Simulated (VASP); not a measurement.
## A VASP study of BaCuSe2 (PBE + D3): structure first, properties next

Wanted: the relaxed cell of BaCuSe2 and its properties. The steps: rough relaxation of the start cell, relaxing cell and atoms (PBE + D3), density, ELF and potential (PBE + D3), band structure (PBE + D3), total and projected DOS (PBE + D3), volume scan with PBE + D3, fit for PBE + D3 and a single point (PBE + D3), changed input. The cell is invented: it takes the structure of a Materials Project entry for BaCuS2 (space group 119 there), with some of its atoms replaced by other elements, volume scaled by an estimate. It may not be a known or stable phase.

Method: PBE with D3, no spin polarisation; plane waves and PAW (Ba_sv, Se, Cu); invented cell, in VASP 6.6.1.

## (1) The starting structure

Before any relaxation, the start is as follows. Symmetry: I-4m2, No. 119, tetragonal system. Conventional cell: a = 4.093 Å, b = 4.093 Å, c = 11.284 Å, α = 90.00°, β = 90.00°, γ = 90.00°. Ba has 10 Se at 3.33 to 4.00 Å and 4 Cu at 3.49 Å nearest. Nearest to Se lie 2 Cu at 2.36 Å and 5 Ba at 3.33 to 4.00 Å. Nearest to Cu lie 4 Se at 2.36 Å. It derives from BaCuS2. it takes the structure of a Materials Project entry for BaCuS2 (space group 119 there), with some of its atoms replaced by other elements, volume scaled by an estimate. Farther neighbours and most contacts between anions are not listed.

Coordinates:

```xyz
4
Lattice="-2.0464 2.0464 5.6419 2.0464 -2.0464 5.6419 2.0464 2.0464 -5.6419" Properties=species:S:1:pos:R:3 pbc="T T T"
Ba    0.0000    0.0000    0.0000
Se    0.0000    0.0000    7.2839
Se    0.0000    0.0000    4.0000
Cu    0.0000    2.0464    2.8210
```

## (2) Rough relaxation of the start cell

The start is only an estimate, so a cheap relaxation brings it near a minimum before any careful run. PBE, the usual starting point, adds the gradient of the density. A dispersion term adds the long-range attraction that semilocal functionals lack. D3 makes the C6 coefficients depend on coordination; zero damping switches the term off at short range.

File INCAR:

```
SYSTEM = BaCuSe2
PREC = Normal
ENCUT = 400
EDIFF = 1E-05
NELM = 60
ISMEAR = -1
SIGMA = 0.05
LREAL = .FALSE.
ALGO = Fast
GGA = PE
IVDW = 11
NBANDS = 22
LORBIT = 11
LWAVE = .FALSE.
LCHARG = .FALSE.
KPAR = 2
IBRION = 2
NSW = 40
ISIF = 3
EDIFFG = -0.04
```

File POSCAR:

```
BaCuSe2
1.0
   -2.0463660000      2.0463660000      5.6419480000
    2.0463660000     -2.0463660000      5.6419480000
    2.0463660000      2.0463660000     -5.6419480000
Ba Se Cu
1 2 1
Direct
    0.0000000000      0.0000000000      0.0000000000
    0.6455160000      0.6455160000      0.0000000000
    0.3544840000      0.3544840000      0.0000000000
    0.7500000000      0.2500000000      0.5000000000
```

File KPOINTS:

```
Automatic mesh
0
Gamma
6 6 6
0 0 0
```

The projector-augmented-wave data sets are Ba_sv, Se and Cu (PBE family, release 64).

Command:

```sh
$ mpirun -np 2 vasp_std
```

The log of the run:

```text
[banner, memory and clock lines left out]
running    2 mpi-ranks, on    1 nodes
 distrk:  each k-point on    1 cores,    2 groups
 distr:  one band on    1 cores,    1 groups

 POSCAR found type information on POSCAR BaSeCu
 POSCAR found :  3 types and       4 ions
 LDA part: xc-table for (Slater+PW92), standard interpolation
 POSCAR, INCAR and KPOINTS ok, starting setup
 FFT: planning ... GRIDC
 FFT: planning ... GRID_SOFT
 FFT: planning ... GRID
 WAVECAR not read
 entering main loop
       N       E                     dE             d eps       ncg     rms          rms(c)
DAV:   1     0.238009090656E+03    0.23801E+03   -0.12128E+04  1320   0.125E+03
DAV:   2     0.499008319981E+01   -0.23302E+03   -0.22014E+03  1428   0.300E+02
DAV:   3    -0.179130491934E+02   -0.22903E+02   -0.21628E+02  1754   0.102E+02
DAV:   4    -0.188937617863E+02   -0.98071E+00   -0.97251E+00  1876   0.192E+01
DAV:   5    -0.189357795778E+02   -0.42018E-01   -0.41974E-01  1862   0.353E+00    0.156E+01
RMM:   6    -0.216366010778E+02   -0.27008E+01   -0.63142E+01  1528   0.944E+01    0.142E+01
RMM:   7    -0.166277264080E+02    0.50089E+01   -0.22261E+01  1450   0.604E+01    0.426E+00
RMM:   8    -0.164344955167E+02    0.19323E+00   -0.27430E+00  1401   0.215E+01    0.197E+00
RMM:   9    -0.164840865442E+02   -0.49591E-01   -0.45044E-01  1474   0.805E+00    0.143E+00
RMM:  10    -0.164605047198E+02    0.23582E-01   -0.21794E-01  1418   0.477E+00    0.141E-01
RMM:  11    -0.164691250758E+02   -0.86204E-02   -0.86597E-02  1638   0.129E+00    0.134E-01
RMM:  12    -0.164709744919E+02   -0.18494E-02   -0.13950E-02  1741   0.801E-01    0.229E-01
RMM:  13    -0.164705354455E+02    0.43905E-03   -0.96025E-03  1551   0.848E-01    0.841E-02
RMM:  14    -0.164708889635E+02   -0.35352E-03   -0.40858E-03  1746   0.258E-01    0.677E-02
RMM:  15    -0.164709587901E+02   -0.69827E-04   -0.13642E-03  1651   0.165E-01    0.363E-02
RMM:  16    -0.164710019048E+02   -0.43115E-04   -0.70046E-04  1531   0.127E-01    0.962E-03
RMM:  17    -0.164710419565E+02   -0.40052E-04   -0.44383E-04  1486   0.906E-02    0.963E-03
RMM:  18    -0.164710700230E+02   -0.28067E-04   -0.30058E-04  1358   0.531E-02    0.377E-03
RMM:  19    -0.164710844552E+02   -0.14432E-04   -0.15596E-04  1155   0.416E-02    0.370E-03
RMM:  20    -0.164710926754E+02   -0.82201E-05   -0.91273E-05  1028   0.347E-02
   1 F= -.17520037E+02 E0= -.17507906E+02  d E =-.175200E+02
 curvature:   0.00 expect dE= 0.000E+00 dE for cont linesearch  0.000E+00
 trial: gam= 0.00000 g(F)=  0.994E-02 g(S)=  0.172E+00 ort = 0.000E+00 (trialstep = 0.100E+01)
 search vector abs. value=  0.182E+00
 bond charge predicted
       N       E                     dE             d eps       ncg     rms          rms(c)
DAV:   1    -0.186149074813E+02   -0.21438E+01   -0.39294E+01  1536   0.129E+02    0.101E+01
RMM:   2    -0.174773366898E+02    0.11376E+01   -0.11421E+01  1418   0.419E+01    0.730E+00
RMM:   3    -0.168689447785E+02    0.60839E+00   -0.35966E+00  1402   0.264E+01    0.425E+00
RMM:   4    -0.165873431689E+02    0.28160E+00   -0.13449E+00  1424   0.140E+01    0.598E-01
RMM:   5    -0.166226023264E+02   -0.35259E-01   -0.39654E-01  1622   0.489E+00    0.883E-01
RMM:   6    -0.166250271958E+02   -0.24249E-02   -0.82452E-02  1747   0.125E+00    0.637E-01
RMM:   7    -0.166261036497E+02   -0.10765E-02   -0.11206E-02  1520   0.114E+00    0.650E-01
RMM:   8    -0.166208245078E+02    0.52791E-02   -0.19047E-02  1499   0.144E+00    0.840E-02
RMM:   9    -0.166211910440E+02   -0.36654E-03   -0.58652E-03  1784   0.327E-01    0.497E-02
RMM:  10    -0.166212426418E+02   -0.51598E-04   -0.10866E-03  1771   0.152E-01    0.374E-02
RMM:  11    -0.166212595889E+02   -0.16947E-04   -0.42709E-04  1678   0.153E-01    0.296E-02
RMM:  12    -0.166212696415E+02   -0.10053E-04   -0.24322E-04  1575   0.720E-02    0.126E-02
RMM:  13    -0.166212798323E+02   -0.10191E-04   -0.12464E-04  1224   0.456E-02    0.914E-03
RMM:  14    -0.166212874552E+02   -0.76228E-05   -0.77015E-05  1110   0.365E-02
   2 F= -.17578073E+02 E0= -.17564490E+02  d E =-.580364E-01
[...]
3 F= -.17584652E+02 E0= -.17571435E+02  d E =-.646155E-01
[...]
4 F= -.17586116E+02 E0= -.17572949E+02  d E =-.146332E-02
 ZBRENT: can't locate minimum, use default step
 trial-energy change:   -0.001463  1 .order   -0.001531   -0.001747   -0.001315
 step:   3.7942(harm=  3.8334)  dis= 0.02514  next Energy=   -17.588182 (dE=-0.353E-02)
 bond charge predicted
       N       E                     dE             d eps       ncg     rms          rms(c)
DAV:   1    -0.166013380331E+02    0.36412E-02   -0.65252E-01  1588   0.629E+00    0.524E-01
RMM:   2    -0.166021330075E+02   -0.79497E-03   -0.44022E-02  1382   0.238E+00    0.361E-01
RMM:   3    -0.166006127994E+02    0.15202E-02   -0.16881E-02  1485   0.161E+00    0.162E-01
RMM:   4    -0.166009598738E+02   -0.34707E-03   -0.79917E-03  1662   0.568E-01    0.882E-02
RMM:   5    -0.166009340397E+02    0.25834E-04   -0.35797E-04  1376   0.169E-01    0.566E-02
RMM:   6    -0.166009538230E+02   -0.19783E-04   -0.32289E-04  1652   0.101E-01    0.345E-02
RMM:   7    -0.166009284784E+02    0.25345E-04   -0.65167E-05  1267   0.587E-02    0.106E-02
RMM:   8    -0.166009307161E+02   -0.22378E-05   -0.68652E-05  1207   0.516E-02
   5 F= -.17587210E+02 E0= -.17574176E+02  d E =-.255730E-02
 curvature:  -1.93 expect dE=-0.558E-03 dE for cont linesearch -0.315E-03
 trial: gam= 0.00000 g(F)=  0.123E-03 g(S)=  0.165E-03 ort =-0.550E-03 (trialstep = 0.152E+01)
 search vector abs. value=  0.289E-03
 reached required accuracy - stopping structural energy minimisation
```

It took 95 s on 2 MPI ranks of AMD EPYC 7R43, shared host; peak memory 0.39 GiB; 3.1 min of CPU time.

Lines that name or quote the potential files are left out of all logs, and their timing lines are given in words.

From OUTCAR (step 2):

```text
ion  position               nearest neighbor table
   1  0.000  0.000  0.000-   2 3.33   2 3.33   2 3.33   3 3.33   2 3.33   3 3.33   3 3.33   3 3.33
                             4 3.49   4 3.49   4 3.49   4 3.49
   2  0.646  0.646  0.000-   4 2.36   4 2.36   1 3.33   1 3.33   1 3.33   1 3.33
   3  0.354  0.354  0.000-   4 2.36   4 2.36   1 3.33   1 3.33   1 3.33   1 3.33
   4  0.750  0.250  0.500-   3 2.36   2 2.36   3 2.36   2 2.36   1 3.49   1 3.49   1 3.49   1 3.49

  LATTYP: Found a body centered tetragonal cell.
 ALAT       =     4.0927320000
 C/A-ratio  =     2.7570571442

 Subroutine GETGRP returns: Found  8 space group operations
 (whereof  8 operations were pure point group operations)

The static configuration has the point symmetry D_2d.

 Found     30 irreducible k-points:

   k-points           NKPTS =     30   k-points in BZ     NKDIM =     30   number of bands    NBANDS=     22

   dimension x,y,z NGX =    32 NGY =   32 NGZ =   32
   dimension x,y,z NGXF=    64 NGYF=   64 NGZF=   64

   ENCUT  =  400.0 eV  29.40 Ry    5.42 a.u.  10.34 10.34 10.34*2*pi/ulx,y,z

   NELECT =      33.0000    total number of electrons

 k-points in reciprocal lattice and weights: Automatic mesh
   0.00000000  0.00000000  0.00000000       0.005
   0.16666667  0.00000000 -0.00000000       0.037
   0.33333333  0.00000000  0.00000000       0.037
   0.50000000  0.00000000 -0.00000000       0.019
   0.16666667  0.16666667  0.00000000       0.037
   0.33333333  0.16666667 -0.00000000       0.074
   0.50000000  0.16666667  0.00000000       0.074
  -0.33333333  0.16666667 -0.00000000       0.074
  -0.16666667  0.16666667  0.00000000       0.019
[...]
-0.33333333 -0.33333333  0.33333333       0.009
   0.50000000  0.50000000  0.50000000       0.005

 Edisp (eV)   -0.98114

 average (electrostatic) potential at core
       1 -35.9892       2 -54.3122       3 -54.3122       4 -67.5974

 E-fermi :   3.3985

 k-point     1 :       0.0000    0.0000    0.0000
  band No.  band energies     occupation
    ...
     12       1.1451      2.00000
     13       1.5561      2.00000
     14       1.5561      2.00000
     15       3.4116      0.86999
     16       3.4116      0.86989
     17       4.4284      0.00000
     18       4.6379      0.00000
     19       5.8127      0.00000
     20       8.1905      0.00000
     21       8.5666      0.00000
    ...

 k-point     2 :       0.1667    0.0000   -0.0000
  band No.  band energies     occupation
    ...
     12       1.0475      2.00000
     13       1.3531      2.00000
     14       1.8287      2.00000
     15       2.6396      2.00000
     16       3.1889      1.97026
     17       4.1947      0.00000
     18       5.2522      0.00000
     19       6.8253      0.00000
     20       7.8838      0.00000
     21       8.4374      0.00000
    ...

 k-point     3 :       0.3333    0.0000    0.0000
  band No.  band energies     occupation
    ...
     12       0.8210      2.00000
     13       1.1434      2.00000
     14       2.2053      2.00000
     15       2.2354      2.00000
     16       2.9282      1.99984
     17       3.6847      0.00651
     18       5.9709      0.00000
     19       6.7987      0.00000
     20       8.0124      0.00000
     21       8.0258      0.00000
    ...

 Edisp (eV)   -0.98628

  Total       0.07359     0.07359     0.05362     0.00000     0.00000     0.00000
  in kB       1.18235     1.18235     0.86144     0.00000     0.00000     0.00000
  external pressure =        1.08 kB  Pullay stress =        0.00 kB

  energy-cutoff  :      400.00
  volume of cell :       99.72
      direct lattice vectors                 reciprocal lattice vectors
    -2.084447680  2.084447680  5.737879705     0.000000000  0.239871696  0.087140203
     2.084447680 -2.084447680  5.737879705     0.239871696  0.000000000  0.087140203
     2.084447680  2.084447680 -5.737879705     0.239871696  0.239871696  0.000000000

 POSITION                                       TOTAL-FORCE (eV/Angst)
 -----------------------------------------------------------------------------------
      0.00000     -0.00000      0.00000        -0.000000     -0.000000      0.000000
      2.08445      2.08445      1.63299         0.000000      0.000000      0.035741
      0.00000      0.00000      4.10489         0.000000      0.000000     -0.035741
      0.00000      2.08445      2.86894        -0.000000     -0.000000      0.000000
 -----------------------------------------------------------------------------------
    total drift:                               -0.000005      0.000005      0.000000

  FREE ENERGIE OF THE ION-ELECTRON SYSTEM (eV)
  ---------------------------------------------------
  free  energy   TOTEN  =       -17.5872097578 eV

  energy  without entropy=      -17.5611424708  energy(sigma->0) =      -17.57417611

 reached required accuracy - stopping structural energy minimisation

 total charge
# of ion       s       p       d       tot
------------------------------------------
    1        2.008   5.606   0.308   7.922
    2        1.452   2.357   0.030   3.840
    3        1.452   2.357   0.030   3.840
    4        0.398   0.365   9.184   9.947
--------------------------------------------------
tot          5.309  10.686   9.552  25.547

[... 3 further parts left out ...]
```

This run has no spin polarisation, although Cu can carry a moment. Its electron count is odd, so without a moment it is a metal by construction. The k-mesh is coarse for a metal. LASPH is off, so gradient terms of the non-spherical density inside the spheres are left out; for open d or f shells this can shift gaps and moments. Harder data sets than Ba_sv exist (the GW ones), and pressures, volumes and forces can shift noticeably with them. This relaxation is a rough one on cheap settings, only to bring the start near its minimum. The run keeps the 8 symmetry operations of its start, so it cannot find a distortion of lower symmetry.

The steps of the relaxation:

```
step  energy less that of the first step (eV)  largest force (eV/Å)  pressure (GPa)  volume (Å³)
   1                                   0.0000                0.3209            3.68        94.51
   2                                  -0.0580                0.0820           -1.12       102.13
   3                                  -0.0646                0.1343           -0.08       100.13
   4                                  -0.0661                0.0921           -0.23       100.03
   5                                  -0.0672                0.0357            0.11        99.72
```

```
conventional cell, symmetrised  before   after  change
                         a (Å)   4.093   4.169  +1.9 %
                         b (Å)   4.093   4.169  +1.9 %
                         c (Å)  11.284  11.476  +1.7 %
              volume (Å³/atom)   23.63   24.93  +5.5 %
```

The atoms that moved most (Å, as changes of fractional coordinates times the final cell):

```
atom     dx     dy      dz  length
 Se2  0.000  0.000  -0.037   0.037
 Se3  0.000  0.000   0.037   0.037
```

The relaxed structure:

```
Ba Se Cu
1.0
    -2.08445    2.08445    5.73788
     2.08445   -2.08445    5.73788
     2.08445    2.08445   -5.73788
Ba Se Cu
1 2 1
Direct
  0.00000 0.00000 0.00000
  0.64230 0.64230 0.00000
  0.35770 0.35770 0.00000
  0.75000 0.25000 0.50000
```

Numbers from this step:

```
electrons                       : 33
bands                           : 22
irreducible k-points            : 30
symmetry operations             : 8
free energy (TOTEN)             : -17.59 eV
energy at zero smearing         : -17.57 eV
Fermi energy                    : 3.398 eV
pressure                        : 0.1075 GPa
metallic                        : yes
SCF cycles over all ionic steps : 57
```

It ends with a largest force of 0.036 eV/Å and a pressure of 0.11 GPa.

(Continued in part 2 of 5.)

[Lines on the potential files, build, host, timing and source positions are cut from VASP's logs without a mark.]

[Logs are printed without paths, hosts, clocks, repeated set-up lines and the standing remarks that a program may print on its own settings, such as how far it seeks lower states.]

[Hosts, paths, dates, database ids (printed as entryN), source tags and the programs' standing remarks are cut or masked in the printed files.]

[A measured line is paired with the nearest computed mode of its activity, which favours agreement.]

[In band tables of VASP the shares of atoms and orbitals are scaled to a sum of 1 inside the atoms' spheres.]
